The target is a mean miss of 0.5 % or less on the two cell edges of alpha titanium. The runs hold the nuclei still, whereas zero-point motion and room temperature lengthen a metal's cell by roughly 0.1 to 0.5 %, a recalled rule of thumb, so closer agreement would prove nothing. The measured edges come from "Impact of oxygen ordering on titanium lattice parameters" (2024, arXiv:2402.07147), for a recrystallized plate with 600 wppm oxygen.

| quantity, as the paper describes it | measured | unit | conditions | method | source |
| --- | --- | --- | --- | --- | --- |
| a of hcp cell | 2.9536 ± 0.0001 | Å | 298 K | XRD, Rietveld refinement | this paper |
| c of hcp cell | 4.6850 ± 0.0001 | Å | 298 K | XRD, Rietveld refinement | this paper |

By the paper's computed slopes, that oxygen lengthens the edges by a few hundredths of a per cent at most. The calculations, made with VASP 6.6.1, relax ideal pure titanium at each level.

| quantity | level | computed | measured | computed − measured |
| --- | --- | --- | --- | --- |
| Lattice constant a (Å) | PBE, coarse k mesh, 300 eV | 2.927 | 2.9536 ± 0.0001 | −0.027 (−0.9 %) |
|  | LDA | 2.865 |  | −0.089 (−3.0 %) |
|  | PBE | 2.937 |  | −0.017 (−0.6 %) |
|  | PBEsol | 2.902 |  | −0.051 (−1.7 %) |
|  | AM05 | 2.902 |  | −0.052 (−1.7 %) |
|  | PBE+D3(BJ) | 2.887 |  | −0.067 (−2.3 %) |
|  | r2SCAN | 2.940 |  | −0.014 (−0.5 %) |
| Lattice constant c (Å) | PBE, coarse k mesh, 300 eV | 4.607 | 4.6850 ± 0.0001 | −0.078 (−1.7 %) |
|  | LDA | 4.523 |  | −0.162 (−3.5 %) |
|  | PBE | 4.645 |  | −0.040 (−0.9 %) |
|  | PBEsol | 4.575 |  | −0.110 (−2.3 %) |
|  | AM05 | 4.583 |  | −0.102 (−2.2 %) |
|  | PBE+D3(BJ) | 4.561 |  | −0.124 (−2.7 %) |
|  | r2SCAN | 4.642 |  | −0.043 (−0.9 %) |

PBE with a 300 eV cutoff, an 8×8×4 mesh and the Ti dataset costs 13 s of CPU time and misses by 1.3 % on average. The next rung tightens these settings: it uses 600 eV, 15×15×8 and Ti_sv, as do all later ones. But it is LDA, whose known overbinding outweighs the gain, and the mean miss grows to 3.2 %.

PBE's gradient terms largely cure the overbinding. The mean miss falls to 0.7 %, still above the target. Compared with the first rung, $c$ grows from 4.607 to 4.645 Å through mesh, cutoff and dataset together.

PBEsol was designed to correct cells that PBE makes too long. Here PBE's cell is already too short, so the correction goes the wrong way, as the table shows; its run follows.

Input file:

```
=== INCAR ===
PREC     = Accurate       # precision mode
ENCUT    = 600            # plane-wave cutoff, eV
EDIFF    = 1E-7           # SCF threshold, eV
ISMEAR   = 1              # smearing method
SIGMA    = 0.1            # smearing width, eV
LREAL    = False          # projectors in reciprocal space
LASPH    = True           # aspherical terms in the spheres
NELM     = 80             # most SCF steps
ALGO     = Normal         # electronic algorithm
ISIF     = 3              # what is computed and relaxed
LWAVE    = False          # write WAVECAR
LCHARG   = False          # write CHGCAR
GGA      = PS             # functional
IBRION   = 2              # ionic algorithm
NSW      = 90             # ionic steps
EDIFFG   = -0.005         # ionic threshold
=== KPOINTS ===
Automatic mesh
0
Gamma
  15 15 8
=== POSCAR ===
Ti
1.0
    2.9021000120      0.0000000000      0.0000000000
   -1.4510500060      2.5132923347      0.0000000000
    0.0000000000     -0.0000000000      4.5750142022
  Ti
     2
Direct
     0.3333333332999970    0.6666666667000030    0.2500000000000000
     0.6666666667000030    0.3333333332999970    0.7500000000000000
=== PAW datasets ===
Ti_sv (PBE set)
[the cell comes from an earlier relaxation]
```

Launched with:

```
mpirun -np 1 vasp_std > vasp.out
```

Printed output ([...] marks what is left out):

```
--- OSZICAR ---
N       E                     dE             d eps       ncg     rms          rms(c)
[...]
DAV:  14    -0.166781963965E+02   -0.26846E-06   -0.19339E-07  3824   0.334E-03    0.442E-04
DAV:  15    -0.166781964305E+02   -0.34042E-07   -0.38416E-08  2824   0.203E-03
   1 F= -.16678196E+02 E0= -.16678323E+02  d E =-.166782E+02
--- OUTCAR ---
The static configuration has the point symmetry D_3d.
 Subroutine INISYM returns: Found 24 space group operations
 Found    135 irreducible k-points:
   k-points           NKPTS =    135   k-points in BZ     NKDIM =    135   number of bands    NBANDS=     16
[...]
  in kB       -0.3703950     -0.3703950      0.3310246      0.0000000      0.0000000      0.0000000
  external PRESSURE =      -0.1365885 kB  Pullay stress =       0.0000000 kB
[...]
 VOLUME and BASIS-vectors are now :
  energy-cutoff  :      600.00
  volume of cell :       33.37
      direct lattice vectors                 reciprocal lattice vectors
     2.902100012  0.000000000  0.000000000     0.344578063  0.198942237  0.000000000
    -1.451050006  2.513292335  0.000000000     0.000000000  0.397884475  0.000000000
     0.000000000  0.000000000  4.575014202     0.000000000  0.000000000  0.218578556
[...]
 POSITION                                       TOTAL-FORCE (eV/Angst)
     -0.00000      1.67553      1.14375        -0.000000     -0.000000      0.000000
      1.45105      0.83776      3.43126         0.000000      0.000000      0.000000
[...]
  FREE ENERGIE OF THE ION-ELECTRON SYSTEM (eV)
  free  energy   TOTEN  =       -16.6781964305 eV
  energy  without entropy=      -16.6785774497  energy(sigma->0) =      -16.67832344
[...]
 reached required accuracy - stopping structural energy minimisation
[...]
```

It took 41 s of wall time (40 s of CPU time) on 1 MPI rank of Intel Xeon Platinum 8488C (Sapphire Rapids), shared host; peak memory 0.21 GiB.

`GGA = PS` selects the functional and `ISIF = 3` frees the cell. The lengths of the first and third direct lattice vectors are $a$ and $c$. The mean miss is 2.0 %. AM05, built differently for similar aims, tests whether that shrinkage is peculiar to PBEsol.

The input, as changes against the previous one (- removed, + added):

```diff
-INCAR: EDIFF = 1E-7
-INCAR: EDIFFG = -0.005
+INCAR: EDIFF = 1E-6
+INCAR: EDIFFG = -0.01
-INCAR: GGA = PS
+INCAR: GGA = AM
-POSCAR: 2.90210 0.00000 0.00000
-POSCAR: -1.45105 2.51329 0.00000
-POSCAR: 0.00000 -0.00000 4.57501
+POSCAR: 2.95000 0.00000 0.00000
+POSCAR: -1.47500 2.55477 0.00000
+POSCAR: 0.00000 0.00000 4.68000
-PAW: [the cell comes from an earlier relaxation]
```

Command:

```
mpirun -np 1 vasp_std > vasp.out
```

What it prints ([...] marks what is left out):

```
--- OSZICAR ---
   1 F= -.16185876E+02 E0= -.16186122E+02  d E =-.161859E+02
   2 F= -.16202174E+02 E0= -.16202226E+02  d E =-.162981E-01
   3 F= -.16219990E+02 E0= -.16220011E+02  d E =-.341142E-01
[...]
   6 F= -.16220048E+02 E0= -.16220126E+02  d E =-.759976E-04
   7 F= -.16220044E+02 E0= -.16220121E+02  d E =0.430788E-05
   8 F= -.16220064E+02 E0= -.16220141E+02  d E =-.159446E-04
--- OUTCAR ---
The static configuration has the point symmetry D_3d.
 Subroutine INISYM returns: Found 24 space group operations
 Found    135 irreducible k-points:
   k-points           NKPTS =    135   k-points in BZ     NKDIM =    135   number of bands    NBANDS=     16
[...]
  in kB        0.1162133      0.1162133      0.1967134      0.0000000      0.0000000      0.0000000
  external PRESSURE =       0.1430466 kB  Pullay stress =       0.0000000 kB
[...]
 VOLUME and BASIS-vectors are now :
  energy-cutoff  :      600.00
  volume of cell :       33.43
      direct lattice vectors                 reciprocal lattice vectors
     2.902098349 -0.000000000 -0.000000000     0.344578260  0.198942351 -0.000000000
    -1.451049174  2.513290894  0.000000000     0.000000000  0.397884703  0.000000000
     0.000000000 -0.000000000  4.582852766     0.000000000  0.000000000  0.218204697
[...]
 POSITION                                       TOTAL-FORCE (eV/Angst)
     -0.00000      1.67553      1.14571        -0.000000      0.000000      0.000000
      1.45105      0.83776      3.43714         0.000000     -0.000000      0.000000
[...]
  FREE ENERGIE OF THE ION-ELECTRON SYSTEM (eV)
  free  energy   TOTEN  =       -16.2200642616 eV
  energy  without entropy=      -16.2202955276  energy(sigma->0) =      -16.22014135
[...]
 reached required accuracy - stopping structural energy minimisation
[...]
```

It took 2.6 min of wall time (2.5 min of CPU time) on 1 MPI rank of Intel Xeon 6975P-C (Granite Rapids), shared host; peak memory 0.22 GiB.

This first relaxation starts from a deposited cell of 2.95 and 4.68 Å and shrinks it in eight steps. AM05 also misses by 2.0 %.

PBE+D3(BJ) supplies dispersion missing from PBE, but the added attraction shortens the cell further, and the miss is 2.5 %. r2SCAN, which also uses the kinetic-energy density, avoids such a contraction, but in the table it lands about where PBE does.

The input, as changes against the previous one (- removed, + added):

```diff
-INCAR: EDIFF = 1E-6
-INCAR: EDIFFG = -0.01
+INCAR: EDIFF = 1E-7
+INCAR: EDIFFG = -0.005
-INCAR: GGA = AM
+INCAR: LMIXTAU = T
+INCAR: METAGGA = R2SCAN
-POSCAR: 2.95000 0.00000 0.00000
-POSCAR: -1.47500 2.55477 0.00000
-POSCAR: 0.00000 0.00000 4.68000
+POSCAR: 2.93958 -0.00000 -0.00000
+POSCAR: -1.46979 2.54575 -0.00000
+POSCAR: -0.00000 -0.00000 4.64199
+PAW: [the cell comes from an earlier relaxation]
```

Run as:

```
mpirun -np 1 vasp_std > vasp.out
```

Printed output ([...] marks what is left out):

```
--- OSZICAR ---
N       E                     dE             d eps       ncg     rms          rms(c)
[...]
DAV:  23    -0.259021234000E+02    0.12248E-06   -0.16003E-08  2400   0.117E-03    0.217E-04
DAV:  24    -0.259021234010E+02   -0.10450E-08   -0.77195E-09  2352   0.961E-04
   1 F= -.25902123E+02 E0= -.25902364E+02  d E =-.259021E+02
--- OUTCAR ---
The static configuration has the point symmetry D_3d.
 Subroutine INISYM returns: Found 24 space group operations
 Found    135 irreducible k-points:
   k-points           NKPTS =    135   k-points in BZ     NKDIM =    135   number of bands    NBANDS=     16
[...]
  in kB       -0.3929194     -0.3929194     -0.4219206      0.0000000      0.0000000      0.0000000
  external PRESSURE =      -0.4025865 kB  Pullay stress =       0.0000000 kB
[...]
 VOLUME and BASIS-vectors are now :
  energy-cutoff  :      600.00
  volume of cell :       34.74
      direct lattice vectors                 reciprocal lattice vectors
     2.939581001  0.000000000  0.000000000     0.340184536  0.196405634  0.000000000
    -1.469790500  2.545751823  0.000000000     0.000000000  0.392811267  0.000000000
     0.000000000  0.000000000  4.641991715     0.000000000  0.000000000  0.215424771
[...]
 POSITION                                       TOTAL-FORCE (eV/Angst)
     -0.00000      1.69717      1.16050         0.000000     -0.000000      0.000000
      1.46979      0.84858      3.48149        -0.000000      0.000000      0.000000
[...]
  FREE ENERGIE OF THE ION-ELECTRON SYSTEM (eV)
  free  energy   TOTEN  =       -25.9021234010 eV
  energy  without entropy=      -25.9028437705  energy(sigma->0) =      -25.90236352
[...]
 reached required accuracy - stopping structural energy minimisation
[...]
```

Time: 4 min of wall time (3.7 min of CPU time) on 1 MPI rank of Intel Xeon Platinum 8488C (Sapphire Rapids), shared host; peak memory 0.21 GiB.

`METAGGA = R2SCAN` is the decisive line; the dataset remains one made with PBE. The mean miss is 0.7 %, as with PBE. The whole relaxation took about 15 CPU minutes, against 4 for PBEsol on the same processor model and mesh.

No level meets the target. An RPBE relaxation, which would be expected to give a longer cell than PBE, did not finish in time.

The paper attributes its own PBE shortfall to comparing 0 K with room temperature, and to the functional. Its quasi-harmonic PBE fit gives 2.948 and 4.672 Å at 298 K, within 0.3 % of both measured edges. Taken at face value, the fitted expansion of about 0.3 % would bring PBE and r2SCAN just within the target. But the fit is a straight line down to 0 K, whereas real expansion fades in the cold, so it may overstate the thermal part. Zero-point lengthening, which the fitted slope does not count, acts the other way, and the point stays open. The fitted expansion is also slightly larger along $a$, so it cannot explain why $c$ misses by more. The fit's 0 K value of $c$, 4.660 Å, also exceeds the static PBE value here. Zero-point motion, the fit itself or the paper's denser mesh may be responsible; the paper plots static PBE values too, but does not list them. Repeating the present relaxation on its 24×24×18 mesh would isolate the effect of the mesh.

The measurement can reject LDA, PBEsol, AM05 and PBE+D3(BJ) for this cell, since their misses of 1.7 to 3.5 % exceed any reasonable thermal allowance. It can't choose between PBE and r2SCAN, which differ by only 0.003 Å on each edge, in opposite directions. Nor is $a$ as certain as ±0.0001 Å suggests: the paper calls it less precise than $c$ because of texture, and its oxygen-richer alloy has a matrix $a$ of 2.9501 Å, shorter where oxygen should make it longer.
